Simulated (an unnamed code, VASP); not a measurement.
## Ca3SbAs in VASP and in the unnamed code

INCAR

```
ALGO = Fast
EDIFF = 1E-6
ENCUT = 520
GGA = PS
ISIF = 2
ISMEAR = 0
LASPH = True
LCHARG = False
LREAL = False
LWAVE = False
NBANDS = 28
NELM = 60
PREC = Accurate
SIGMA = 0.1
```

File KPOINTS:

```
k-points
0
Gamma
  8 8 8
```

File POSCAR:

```
Ca3SbAs
1.0
    4.9856207819      0.0000000000      0.0000000000
    0.0000000000      4.9856207819      0.0000000000
    0.0000000000      0.0000000000      4.9856207819
Ca As Sb
3 1 1
Direct
    0.5000000000      0.5000000000      0.0000000000
    0.5000000000      0.0000000000      0.5000000000
    0.0000000000      0.5000000000      0.5000000000
    0.0000000000      0.0000000000      0.0000000000
    0.5000000000      0.5000000000      0.5000000000
```

Input for the unnamed code:

```yaml
crystal:
  lattice:
    - [4.9856207819, 0.0, 0.0]
    - [0.0, 4.9856207819, 0.0]
    - [0.0, 0.0, 4.9856207819]
  atoms:
    - { symbol: Ca, position: [0.5, 0.5, 0.0] }
    - { symbol: Ca, position: [0.5, 0.0, 0.5] }
    - { symbol: Ca, position: [0.0, 0.5, 0.5] }
    - { symbol: As, position: [0.0, 0.0, 0.0] }
    - { symbol: Sb, position: [0.5, 0.5, 0.5] }
basis:
  ecutwfc: 420
kpoints:
  mp_grid: { grid: [8, 8, 8] }
hamiltonian:
  xc: pbesol
scf:
  occupations: { method: gaussian, width: 0.1 }
output:
  forces: true
  stress: true
  eigenvalues: true
```

Alike in both runs: task single point; functional PBEsol; k mesh 8 × 8 × 8; occupations gaussian, width 0.1 eV; no spin polarisation.

```csv
,VASP,unnamed code
version,VASP 6.6.1,unnamed code
potentials or method,"VASP PAW PBE potentials, release 64 (Ca_sv, As, Sb)","scalar-relativistic, plane waves, PAW"
plane-wave cutoff (eV),520,420
valence electrons in the cell,40,60
```

The unnamed code gave:

```
gap on the k mesh at the Fermi level (eV) : none
pressure (GPa)                            : 25.2
```

**Question.** Which values does VASP return?

**Answer.** gap on the k mesh at the Fermi level (eV): none; pressure (GPa): 25.3.

A gap of «none» marks a metal or a gap that the smearing closes. The two sets of potentials don't hold the same shells in valence.

Caveats: so large a pressure means that the cell lies far from this level's equilibrium, or that cutoff or potentials fall short (VASP); the potentials were made for another functional, which shifts forces and pressure (VASP). The runs have no spin-orbit coupling, so splittings on Sb are missing.
